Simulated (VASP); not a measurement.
# MgCu4Sn (F-43m) in VASP: notebook

Runs on MgCu4Sn. Level: PBEsol. Tasks: relaxation of the atoms, single point.

All numbers are computed with VASP 6.6.1; they aren't measurements. Logs are shortened: lines on timing, memory, paths and dates and some standing lists are left out, and cuts for length are marked.

### Step 1. The cell of the first run

It takes space group F-43m (No. 216, cubic). The conventional cell has a = 6.674 Å, b = 6.674 Å, c = 6.674 Å, α = 90.00°, β = 90.00°, γ = 90.00°. Within 3.6 Å of Mg (site symmetry -43m) lie 12 Cu at 2.77 Å and 4 Sn at 2.89 Å. Within 3.1 Å of Cu (site symmetry 3m) lie 6 Cu at 2.35 to 2.37 Å and 3 Mg at 2.77 Å and 3 Sn at 2.77 Å. Sn (site symmetry -43m) has 12 Cu at 2.77 Å and 4 Mg at 2.89 Å within 3.6 Å.

### Step 2. Relaxation of the atoms, PBEsol (volume scaled by 0.88)

Contents of INCAR:

```
SYSTEM = MgCu4Sn
ALGO = Fast
EDIFF = 1E-6
EDIFFG = -0.01
ENCUT = 520
GGA = PS
IBRION = 2
ISIF = 2
ISMEAR = 0
LASPH = .TRUE.
LCHARG = .FALSE.
LREAL = .FALSE.
LWAVE = .FALSE.
NELM = 60
NSW = 50
PREC = Accurate
SIGMA = 0.1
```

Contents of KPOINTS:

```
k-points
0
G
  10 10 10
  0 0 0
```

Contents of POSCAR:

```
MgCu4Sn
1.0
    0.0000000000      3.3368849830      3.3368849830
    3.3368849830      0.0000000000      3.3368849830
    3.3368849830      3.3368849830      0.0000000000
Mg Cu Sn
1 4 1
Direct
    0.7500000000      0.7500000000      0.7500000000
    0.3753911731      0.8738264808      0.3753911731
    0.3753911731      0.3753911731      0.8738264808
    0.3753911731      0.3753911731      0.3753911731
    0.8738264808      0.3753911731      0.3753911731
    0.0000000000      0.0000000000      0.0000000000
```

Potentials or basis: VASP PAW PBE potentials, release 64 (Mg, Cu, Sn_d).

The run is started by

```
cat potpaw_PBE.64/Mg/POTCAR potpaw_PBE.64/Cu/POTCAR potpaw_PBE.64/Sn_d/POTCAR > POTCAR
mpirun -np 1 vasp_std > vasp.out
```

OUTCAR:

```text
SYSTEM = MgCu4Sn
   EDIFF = 1E-6
   EDIFFG = -0.01
   ENCUT = 520
   GGA = PS
   IBRION = 2
   ISIF = 2
   ISMEAR = 0
   LASPH = .TRUE.
   LREAL = .FALSE.
   NELM = 60
   NSW = 50
   PREC = Accurate

 ion  position               nearest neighbor table
   1  0.750  0.750  0.750-   2 2.77   3 2.77   5 2.77   4 2.77   4 2.77   4 2.77   2 2.77   2 2.77
                             5 2.77   3 2.77   3 2.77   5 2.77   6 2.89   6 2.89   6 2.89   6 2.89
   2  0.375  0.874  0.375-   3 2.35   4 2.35   5 2.35   3 2.37   4 2.37   5 2.37   1 2.77   1 2.77
                             1 2.77   6 2.77   6 2.77   6 2.77
   3  0.375  0.375  0.874-   2 2.35   4 2.35   5 2.35   4 2.37   2 2.37   5 2.37   1 2.77   1 2.77
                             1 2.77   6 2.77   6 2.77   6 2.77
   4  0.375  0.375  0.375-   2 2.35   3 2.35   5 2.35   3 2.37   2 2.37   5 2.37   1 2.77   1 2.77
                             1 2.77   6 2.77   6 2.77   6 2.77
   5  0.874  0.375  0.375-   2 2.35   3 2.35   4 2.35   4 2.37   3 2.37   2 2.37   1 2.77   1 2.77
                             1 2.77   6 2.77   6 2.77   6 2.77
   6  0.000  0.000  0.000-   2 2.77   5 2.77   3 2.77   5 2.77   2 2.77   3 2.77   4 2.77   4 2.77
                             4 2.77   2 2.77   3 2.77   5 2.77   1 2.89   1 2.89   1 2.89   1 2.89

  LATTYP: Found a face centered cubic cell.
 ALAT       =     6.6737699660

  Lattice vectors:

 A1 = (   0.0000000000,   3.3368849830,   3.3368849830)
 A2 = (   3.3368849830,   0.0000000000,   3.3368849830)
 A3 = (   3.3368849830,   3.3368849830,   0.0000000000)

Analysis of symmetry for initial positions (statically):
=====================================================================
 Subroutine PRICEL returns:
 Original cell was already a primitive cell.

 Routine SETGRP: Setting up the symmetry group for a
 face centered cubic supercell.

 Subroutine GETGRP returns: Found 24 space group operations
 (whereof 24 operations were pure point group operations)
 out of a pool of 48 trial point group operations.

The static configuration has the point symmetry T_d .

Analysis of symmetry for dynamics (positions and initial velocities):
=====================================================================
 Subroutine PRICEL returns:
 Original cell was already a primitive cell.

 Routine SETGRP: Setting up the symmetry group for a
 face centered cubic supercell.

 Subroutine GETGRP returns: Found 24 space group operations
 (whereof 24 operations were pure point group operations)
 out of a pool of 48 trial point group operations.

The dynamic configuration has the point symmetry T_d .

 Subroutine INISYM returns: Found 24 space group operations
 (whereof 24 operations are pure point group operations),
 and found     1 'primitive' translations

----------------------------------------------------------------------------------------

                                     Primitive cell

  volume of cell :      74.3111

  direct lattice vectors                    reciprocal lattice vectors
     0.000000000  3.336884983  3.336884983    -0.149840346  0.149840346  0.149840346
     3.336884983  0.000000000  3.336884983     0.149840346 -0.149840346  0.149840346
     3.336884983  3.336884983  0.000000000     0.149840346  0.149840346 -0.149840346

  length of vectors
     4.719067999  4.719067999  4.719067999     0.259531092  0.259531092  0.259531092

  position of ions in fractional coordinates (direct lattice)
     0.750000000  0.750000000  0.750000000
     0.375391173  0.873826481  0.375391173
     0.375391173  0.375391173  0.873826481
     0.375391173  0.375391173  0.375391173
     0.873826481  0.375391173  0.375391173
     0.000000000  0.000000000  0.000000000

  ion indices of the primitive-cell ions
   primitive index   ion index
                 1           1
                 2           2
                 3           3
                 4           4
                 5           5
                 6           6

----------------------------------------------------------------------------------------

 KPOINTS: k-points

Automatic generation of k-mesh.
 Grid dimensions read from file:
 generate k-points for:   10   10   10

 Generating k-lattice:

  Cartesian coordinates                     Fractional coordinates (reciprocal lattice)
    -0.014984035  0.014984035  0.014984035     0.100000000  0.000000000  0.000000000
     0.014984035 -0.014984035  0.014984035     0.000000000  0.100000000  0.000000000
     0.014984035  0.014984035 -0.014984035     0.000000000  0.000000000  0.100000000

  Length of vectors
     0.025953109  0.025953109  0.025953109

  Shift w.r.t. Gamma in fractional coordinates (k-lattice)
     0.000000000  0.000000000  0.000000000

 Subroutine IBZKPT returns following result:
 ===========================================

 Found     47 irreducible k-points:

 Following reciprocal coordinates:
            Coordinates               Weight
  0.000000  0.000000  0.000000      1.000000
  0.100000  0.000000  0.000000      8.000000
  0.200000  0.000000  0.000000      8.000000
  0.300000  0.000000  0.000000      8.000000
  0.400000  0.000000  0.000000      8.000000
  0.500000  0.000000  0.000000      4.000000
[... 16 lines left out ...]
  0.300000  0.300000  0.000000      6.000000
  0.400000  0.300000  0.000000     24.000000
 [... further k-points ...]
   k-points           NKPTS =     47   k-points in BZ     NKDIM =     47   number of bands    NBANDS=     36
   number of dos      NEDOS =    301   number of ions     NIONS =      6
   total plane-waves  NPLWV =  46656
   dimension x,y,z NGX =    36 NGY =   36 NGZ =   36
   dimension x,y,z NGXF=    72 NGYF=   72 NGZF=   72
   ions per type =               1   4   1
   NGX,Y,Z   is equivalent  to a cutoff of  12.68, 12.68, 12.68 a.u.
   NGXF,Y,Z  is equivalent  to a cutoff of  25.36, 25.36, 25.36 a.u.
 SYSTEM =  MgCu4Sn
   PREC   = accura    normal or accurate (medium, high low for compatibility)
   ISTART =      0    job   : 0-new  1-cont  2-samecut
   ICHARG =      2    charge: 1-file 2-atom 10-const
   ISPIN  =      1    spin polarized calculation?
   LNONCOLLINEAR =      F non collinear calculations
   LSORBIT =      F    spin-orbit coupling
   LASPH  =      T    aspherical Exc in radial PAW
   ENCUT  =  520.0 eV  38.22 Ry    6.18 a.u.   8.77  8.77  8.77*2*pi/ulx,y,z
   NELM   =     60;   NELMIN=  2; NELMDL= -5     # of ELM steps
   EDIFF  = 0.1E-05   stopping-criterion for ELM
   LREAL  =      F    real-space projection
   EDIFFG = -.1E-01   stopping-criterion for IOM
   NSW    =     50    number of steps for IOM
   IBRION =      2    ionic relax: 0-MD 1-quasi-New 2-CG
   NFREE  =      1    steps in history (QN), initial steepest desc. (CG)
   ISIF   =      2    stress and relaxation
   ISYM   =      2    0-nonsym 1-usesym 2-fastsym
   POTIM  = 0.5000    time-step for ionic-motion
   TEBEG  =    0.0;   TEEND  =   0.0 temperature during run
   PSTRESS=    0.0 pullay stress
   NELECT =      60.0000    total number of electrons
   NUPDOWN=      -1.0000    fix difference up-down
   EMIN   =  10.00;   EMAX   =-10.00  energy-range for DOS
   EFERMI =   0.00;   METHOD = LEGACY
   ISMEAR =     0;   SIGMA  =   0.10  broadening in eV -4-tet -1-fermi 0-gaus
   EFERMI_NEDOS =   21; number of points for ismear=-14 and -15
   IALGO  =     68    algorithm
   IMIX   =      4    mixing-type and parameters
     AMIX     =   0.40;   BMIX     =  1.00
     AMIX_MAG =   1.60;   BMIX_MAG =  1.00
  volume/ion in A,a.u.               =      12.39        83.58
  Fermi-wavevector in a.u.,A,eV,Ry     =   1.524430  2.880754 31.618379  2.323885
  Thomas-Fermi vector in A             =   2.632738
   LORBIT       =      0    0 simple, 1 ext, 2 COOP (PROOUT), +10 PAW based schemes
   GGA     = PS    functional components
   LHFCALC =     F    Hartree Fock is set to
   AEXX    =    0.0000 exact exchange contribution
   IVDW    =     0    specifies the selected vdW correction
   LEPSILON=     F    determine dielectric tensor
   LRPA    =     F    only Hartree local field effects (RPA)
 conjugate gradient relaxation of ions
 non-spin polarized calculation
 RMM-DIIS sequential band-by-band and
 Gauss-broadening in eV      SIGMA  =   0.10
  energy-cutoff  :      520.00
  volume of cell :       74.31
 maximum number of plane-waves:      2017
   NGX = 17   NGY = 17   NGZ = 17

--------------------------------------- Ionic step        1  -------------------------------------------

 number of electron      59.9999979 magnetization

 Free energy of the ion-electron system (eV)
  ---------------------------------------------------
  ext. energy  EPLUGINS =         0.00000000
  ---------------------------------------------------
  free energy    TOTEN  =       -23.50042386 eV

  energy without entropy =      -23.49703979  energy(sigma->0) =      -23.49873182

------------------------ aborting loop because EDIFF is reached ----------------------------------------

  FORCE on cell =-STRESS in cart. coord.  units (eV):
  Direction    XX          YY          ZZ          XY          YZ          ZX
  --------------------------------------------------------------------------------------
  -------------------------------------------------------------------------------------
  Total        9.7732523      9.7732523      9.7732523      0.0000000      0.0000000      0.0000000
  in kB      210.7152579    210.7152579    210.7152579      0.0000000      0.0000000      0.0000000
  external PRESSURE =     210.7152579 kB  Pullay stress =       0.0000000 kB
[... 65 lines left out ...]
  energy  without entropy=      -23.4970360285  energy(sigma->0) =      -23.49873161

--------------------------------------- Ionic step        3  -------------------------------------------

 number of electron      59.9999978 magnetization

 Free energy of the ion-electron system (eV)
  ---------------------------------------------------
  ext. energy  EPLUGINS =         0.00000000
  ---------------------------------------------------
  free energy    TOTEN  =       -23.50043509 eV

  energy without entropy =      -23.49704565  energy(sigma->0) =      -23.49874037

 E-fermi :   9.4451     XC(G=0): -12.6895

 val. band max:        9.3812632771   @ k =  -0.2000   0.3000   0.1000
 cond. band min:       9.4700265340   @ k =   0.2000   0.2000   0.0000
 fundamental gap:      0.0887632569
 Fermi energy:         9.4450788522

 k-point     1 :       0.0000    0.0000    0.0000
  band No.  band energies     occupation
      1     -11.9728      2.00000
      2     -11.9728      2.00000
      3     -11.9728      2.00000
      4     -11.9623      2.00000
      5     -11.9623      2.00000
      6      -2.0799      2.00000
[... 925 lines left out ...]
     35      15.8396      0.00000
     36      16.2214      0.00000

 [... further k-points ...]
[... 5 lines left out ...]
  --------------------------------------------------------------------------------------
  -------------------------------------------------------------------------------------
  Total        9.7068114      9.7068114      9.7068114     -0.0000000      0.0000000      0.0000000
  in kB      209.2827657    209.2827657    209.2827657     -0.0000000      0.0000000      0.0000000
  external PRESSURE =     209.2827657 kB  Pullay stress =       0.0000000 kB
[... 21 lines left out ...]
  FREE ENERGIE OF THE ION-ELECTRON SYSTEM (eV)
  ---------------------------------------------------
  free  energy   TOTEN  =       -23.5004350898 eV

  energy  without entropy=      -23.4970456476  energy(sigma->0) =      -23.49874037

 reached required accuracy - stopping structural energy minimisation
```

Wall time 3.9 min (1 thread of Intel Xeon 6975P-C, shared host); peak memory 0.3 GiB.

Results:

```yaml
Free_energy: -23.5004 eV
Energy_gained_by_relaxing: 0.0 meV/atom
Ionic_steps: 3
Pressure_after_relaxing: 20.9 GPa
Band_gap_on_the_k_mesh: zero (band 30 reaches 9.86 eV, above the bottom of band 31 at 8.59 eV)
```

Final structure:
```
Mg Cu Sn
1.0
     0.00000    3.33688    3.33688
     3.33688    0.00000    3.33688
     3.33688    3.33688    0.00000
Mg Cu Sn
1 4 1
Direct
  0.75000 0.75000 0.75000
  0.37536 0.87393 0.37536
  0.37536 0.37536 0.87393
  0.37536 0.37536 0.37536
  0.87393 0.37536 0.37536
  0.00000 0.00000 0.00000
```

Levels at points of the mesh, in eV from the Fermi level:
| k point | band 27 | band 28 | band 29 | band 30 | band 31 | band 32 | band 33 | band 34 |
| --- | --- | --- | --- | --- | --- | --- | --- | --- |
| (0.00, 0.00, 0.00) | -1.22 | -1.22 | -1.22 | -1.22 | 1.28 | 2.35 | 2.35 | 2.35 |
| (0.50, 0.00, 0.00) | -1.63 | -0.94 | -0.94 | -0.82 | 1.25 | 1.57 | 1.57 | 5.81 |
| (0.50, 0.50, 0.00) | -2.54 | -2.05 | -0.99 | -0.99 | -0.85 | 6.71 | 6.80 | 6.80 |

Caveat: the PAW data sets were made with another functional, which shifts forces and pressure a little; spin-orbit coupling is left out, which moves the levels of the heavy elements.

(Continued in part 2 of 2.)
